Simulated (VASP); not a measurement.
## MnB: energy above the fitted minimum against volume, fitted and tested on a withheld row

System: MnB, 4 Mn and 4 B in the cell, space group Pnma. From the study “MnB: structure and properties in VASP”.

Method: Birch-Murnaghan fit, r2SCAN; plane waves and PAW (VASP 6.6.1). The k-sampling is coarse for a metal, so the Fermi level, moments, pressures and the shape of the cell carry errors. Only the typed magnetic starts were tried, so the magnetic ground state may differ and with it the other results. No search among competing phases was made, and a listed structure need not be the one stable at ambient conditions. All values are for a static lattice at zero temperature.

Results; the value marked ? is withheld:

| volume (Å³/atom) | energy above the fitted minimum (eV/atom) |
| --- | --- |
| 7.8126 | 0.03148 |
| 7.9788 | 0.01413 |
| 8.145 | ? |
| 8.3112 | 0.00024 |
| 8.4775 | 0.00183 |
| 8.6437 | 0.00870 |
| 8.8099 | 0.02042 |

Q: What energy above the fitted minimum should the row at volume = 8.145 Å³/atom hold? Fit a suitable law to the other rows.

**Law.** Energy against volume follows the Birch–Murnaghan form, which is a polynomial in the Eulerian strain: third order, a cubic in t = (V/8.3112)^(−2/3) − 1. In symbols, E = c0 + c1 t + c2 t² + c3 t³, with energy above the fitted minimum in eV/atom.

**Fit.** Least squares on 6 rows gives c0 = 9.3755e-5, c1 = 0.073252, c2 = 15.9122 and c3 = 0.625234.

| volume (Å³/atom) | t | computed | fit | computed − fit |
| --- | --- | --- | --- | --- |
| 7.8126 | 0.042106 | 0.03148 | 0.031436 | 0.000044 |
| 7.9788 | 0.027584 | 0.01413 | 0.014235 | -0.000105 |
| 8.3112 | 0 | 0.00024 | 0.000094 | 0.000146 |
| 8.4775 | -0.013121 | 0.00183 | 0.001871 | -0.000041 |
| 8.6437 | -0.025812 | 0.00870 | 0.008794 | -0.000094 |
| 8.8099 | -0.038103 | 0.02042 | 0.020370 | 0.000050 |

The slope vanishes at t = -0.002302, so the minimum lies at V = 8.3112 × (1 + t)^(−3/2) = 8.34 Å³/atom. There B = V d²E/dV² = (4/9)(1 + t)² (d²E/dt²) / V = 270 GPa.

**Prediction.** At volume = 8.145 Å³/atom, t = 0.013558, so the law predicts 0.004013 eV/atom. The computed value is 0.00397 eV/atom, 0.000043 below the prediction. The row lies between fitted rows, so this is an interpolation. The miss is smaller than the rms residual of the fit, 0.000089.

Measured cost of this study's runs, whether or not they are used above (VASP, r2SCAN, spin-polarised, MnB, 8 atoms, cutoff 420 eV), all on 4 MPI ranks of AMD EPYC 7R43 (Zen 3), shared host:

| run | k-mesh | runs | wall time |
| --- | --- | --- | --- |
| cell relaxation | 4×7×5 | 2 | 5.6 to 35 min each |
| SCF | 4×7×5 | 9 | 3.1 to 8.1 min each |
| SCF and bands | 4×7×5 | 1 | 14 min |
| SCF and DOS | 5×10×7 | 1 | 7.9 min |
| SCF and optical response | 5×10×7 | 1 | 13 min |

[Hosts, paths, dates, database ids (printed as entryN), source tags and the programs' standing remarks are cut or masked in the printed files.]

[A measured line is paired with the nearest computed mode of its activity, which favours agreement.]

[In band tables of VASP the shares of atoms and orbitals are scaled to a sum of 1 inside the atoms' spheres.]
